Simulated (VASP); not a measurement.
# B4C (Pm-3m) in VASP: notebook, part 2 of 2

VASP 6.6.1. Earlier steps stand in the parts before.

### Step 3. Single point, PBE

Contents of INCAR:

```
SYSTEM = B4C
  ALGO = Normal
  EDIFF = 1E-6
  ENCUT = 600
  GGA = PE
  GGA_COMPAT = .False.
  ISIF = 2
  ISMEAR = 0
  LASPH = .True.
  LCHARG = .True.
  LELF = .True.
  LREAL = .False.
  LVHAR = .True.
  LWAVE = .False.
  NBANDS = 16
  NELM = 120
  PREC = Accurate
  SIGMA = 0.1
```

Contents of KPOINTS:

```
k-points
0
Gamma
  6 6 6
  0 0 0
```

Contents of POSCAR:

```
B4C
1.0
    3.2791362363      0.0000000000      0.0000000000
    0.0000000000      3.2791362363      0.0000000000
    0.0000000000      0.0000000000      3.2791362363
B C
4 1
Direct
    0.0000000000      0.5000000000      0.5000000000
    0.5000000000      0.5000000000      0.0000000000
    0.5000000000      0.0000000000      0.5000000000
    0.0000000000      0.0000000000      0.0000000000
    0.5000000000      0.5000000000      0.5000000000
```

Potentials or basis: VASP PAW PBE potentials, release 64 (B, C).

The run is started by

```sh
$ cat potpaw_PBE.64/B/POTCAR potpaw_PBE.64/C/POTCAR > POTCAR
$ mpirun -np 1 vasp_std > vasp.out
```

OUTCAR:

```text
SYSTEM = B4C
   EDIFF = 1E-6
   ENCUT = 600
   GGA = PE
   ISIF = 2
   ISMEAR = 0
   LASPH = .True.
   LREAL = .False.
   NELM = 120
   PREC = Accurate

 ion  position               nearest neighbor table
   1  0.000  0.500  0.500-   5 1.64   5 1.64
   2  0.500  0.500  0.000-   5 1.64   5 1.64
   3  0.500  0.000  0.500-   5 1.64   5 1.64
   4  0.000  0.000  0.000-
   5  0.500  0.500  0.500-   1 1.64   2 1.64   3 1.64   2 1.64   3 1.64   1 1.64

  LATTYP: Found a simple cubic cell.
 ALAT       =     3.2791362363

  Lattice vectors:

 A1 = (   3.2791362363,   0.0000000000,   0.0000000000)
 A2 = (   0.0000000000,   3.2791362363,   0.0000000000)
 A3 = (   0.0000000000,   0.0000000000,   3.2791362363)

Analysis of symmetry for initial positions (statically):
=====================================================================
 Subroutine PRICEL returns:
 Original cell was already a primitive cell.

 Routine SETGRP: Setting up the symmetry group for a
 simple cubic supercell.

 Subroutine GETGRP returns: Found 48 space group operations
 (whereof 48 operations were pure point group operations)
 out of a pool of 48 trial point group operations.

The static configuration has the point symmetry O_h .

Analysis of symmetry for dynamics (positions and initial velocities):
=====================================================================
 Subroutine PRICEL returns:
 Original cell was already a primitive cell.

 Routine SETGRP: Setting up the symmetry group for a
 simple cubic supercell.

 Subroutine GETGRP returns: Found 48 space group operations
 (whereof 48 operations were pure point group operations)
 out of a pool of 48 trial point group operations.

The dynamic configuration has the point symmetry O_h .

[... 117 lines left out ...]
   IMIX   =      4    mixing-type and parameters
     AMIX     =   0.40;   BMIX     =  1.00
     AMIX_MAG =   1.60;   BMIX_MAG =  1.00
  volume/ion in A,a.u.               =       7.05        47.59
  Fermi-wavevector in a.u.,A,eV,Ry     =   1.258023  2.377319 21.532889  1.582623
  Thomas-Fermi vector in A             =   2.391653
   LORBIT       =      0    0 simple, 1 ext, 2 COOP (PROOUT), +10 PAW based schemes
   GGA     = PE    functional components
   LHFCALC =     F    Hartree Fock is set to
   AEXX    =    0.0000 exact exchange contribution
   IVDW    =     0    specifies the selected vdW correction
   LEPSILON=     F    determine dielectric tensor
   LRPA    =     F    only Hartree local field effects (RPA)
 non-spin polarized calculation
 Gauss-broadening in eV      SIGMA  =   0.10
  energy-cutoff  :      600.00
  volume of cell :       35.26
 maximum number of plane-waves:      1208
 NGX is ok and might be reduce to    28
   NGX = 13   NGY = 13   NGZ = 13

 number of electron      15.9999999 magnetization

 Free energy of the ion-electron system (eV)
  ---------------------------------------------------
  ext. energy  EPLUGINS =         0.00000000
  ---------------------------------------------------
  free energy    TOTEN  =       -25.83343861 eV

  energy without entropy =      -25.81598277  energy(sigma->0) =      -25.82471069

 E-fermi :   8.0707     XC(G=0): -12.2149

 val. band max:        8.0379703315   @ k =   0.5000   0.1667   0.0000
 cond. band min:       8.0845598117   @ k =   0.3333   0.3333   0.1667
 fundamental gap:      0.0465894802
 Fermi energy:         8.0707227211

 k-point     1 :       0.0000    0.0000    0.0000
  band No.  band energies     occupation
      1     -10.6376      2.00000
      2      -1.3818      2.00000
      3      -1.3818      2.00000
      4      -1.3818      2.00000
      5       1.7082      2.00000
      6       5.7068      2.00000
[... 357 lines left out ...]
      3      -1.9274      2.00000
      4      -1.9274      2.00000
      5       0.7849      2.00000
      6       0.7849      2.00000
[... 8 lines left out ...]
     15      16.6135      0.00000
     16      16.6135      0.00000

------------------------ aborting loop because EDIFF is reached ----------------------------------------

  FORCE on cell =-STRESS in cart. coord.  units (eV):
  Direction    XX          YY          ZZ          XY          YZ          ZX
  --------------------------------------------------------------------------------------
  -------------------------------------------------------------------------------------
  Total       -0.0963510     -0.0963510     -0.0963510      0.0000000     -0.0000000      0.0000000
  in kB       -4.3781299     -4.3781299     -4.3781299      0.0000000     -0.0000000      0.0000000
  external PRESSURE =      -4.3781299 kB  Pullay stress =       0.0000000 kB

 VOLUME and BASIS-vectors are now :
 -----------------------------------------------------------------------------
  energy-cutoff  :      600.00
  volume of cell :       35.26
      direct lattice vectors                 reciprocal lattice vectors
     3.279136236  0.000000000  0.000000000     0.304958357  0.000000000  0.000000000
     0.000000000  3.279136236  0.000000000     0.000000000  0.304958357  0.000000000
     0.000000000  0.000000000  3.279136236     0.000000000  0.000000000  0.304958357

 POSITION                                       TOTAL-FORCE (eV/Angst)
 -----------------------------------------------------------------------------------
      0.00000      1.63957      1.63957         0.000000      0.000000      0.000000
      1.63957      1.63957      0.00000         0.000000      0.000000      0.000000
      1.63957      0.00000      1.63957         0.000000      0.000000      0.000000
      0.00000      0.00000      0.00000         0.000000      0.000000      0.000000
      1.63957      1.63957      1.63957         0.000000      0.000000      0.000000
 -----------------------------------------------------------------------------------
    total drift:                                0.000000      0.000000      0.000000

  FREE ENERGIE OF THE ION-ELECTRON SYSTEM (eV)
  ---------------------------------------------------
  free  energy   TOTEN  =       -25.8334386070 eV

  energy  without entropy=      -25.8159827710  energy(sigma->0) =      -25.82471069
```

OSZICAR:

```text
N       E                     dE             d eps       ncg     rms          rms(c)
DAV:   1     0.322687737410E+02    0.32269E+02   -0.82945E+03   640   0.105E+03
DAV:   2    -0.249068121278E+02   -0.57176E+02   -0.51112E+02   888   0.190E+02
DAV:   3    -0.271069944327E+02   -0.22002E+01   -0.21697E+01   808   0.317E+01
DAV:   4    -0.271243307576E+02   -0.17336E-01   -0.17331E-01   768   0.288E+00
DAV:   5    -0.271245053382E+02   -0.17458E-03   -0.17458E-03   832   0.282E-01    0.686E+00
DAV:   6    -0.258435338322E+02    0.12810E+01   -0.37557E+00   832   0.114E+01    0.280E+00
DAV:   7    -0.258402803983E+02    0.32534E-02   -0.38092E-01   736   0.388E+00    0.169E+00
DAV:   8    -0.258346124971E+02    0.56679E-02   -0.24076E-02   784   0.103E+00    0.220E-01
DAV:   9    -0.258334111947E+02    0.12013E-02   -0.47806E-03   808   0.414E-01    0.714E-02
DAV:  10    -0.258334406333E+02   -0.29439E-04   -0.32387E-04   760   0.134E-01    0.138E-02
DAV:  11    -0.258334390444E+02    0.15889E-05   -0.80508E-06   880   0.186E-02    0.834E-03
DAV:  12    -0.258334386070E+02    0.43739E-06   -0.37318E-07   440   0.463E-03
   1 F= -.25833439E+02 E0= -.25824711E+02  d E =-.174558E-01
```

stdout:

```text
POSCAR found type information on POSCAR B C
 POSCAR found :  2 types and       5 ions
 scaLAPACK will be used
 LDA part: xc-table for (Slater+PW92), standard interpolation
 POSCAR, INCAR and KPOINTS ok, starting setup
 FFT: planning ... GRIDC
 FFT: planning ... GRID_SOFT
 FFT: planning ... GRID
 WAVECAR not read
 entering main loop
```

Wall time 14 s (1 thread of Intel Xeon (Emerald Rapids), shared host); peak memory 0.15 GiB.

Results:

```yaml
Free_energy: -25.8334 eV
Pressure: -0.4 GPa
Band_gap_on_the_k_mesh: zero (bands 8 and 9 overlap by 1.88 eV)
```

Levels at points of the mesh, in eV from the Fermi level:
```
           k point  band 4  band 5  band 6  band 7  band 8  band 9  band 10  band 11  band 12  band 13
(0.00, 0.00, 0.00)   -9.45   -6.36   -2.36   -2.36    0.42    0.42     0.42     3.82     3.82     3.82
(0.50, 0.00, 0.00)   -8.43   -3.84   -2.86   -2.13   -2.13   -0.61     0.33     3.76     3.76     6.32
(0.50, 0.50, 0.00)   -9.15   -7.61   -0.46   -0.46   -0.44    0.26     0.26     1.72     2.85     5.53
(0.50, 0.50, 0.50)  -10.00   -7.29   -7.29   -7.29   -4.80    5.78     5.78     7.98     7.98     7.98
```

The gap in the log of VASP goes by the Fermi energy; the results here count the filled bands.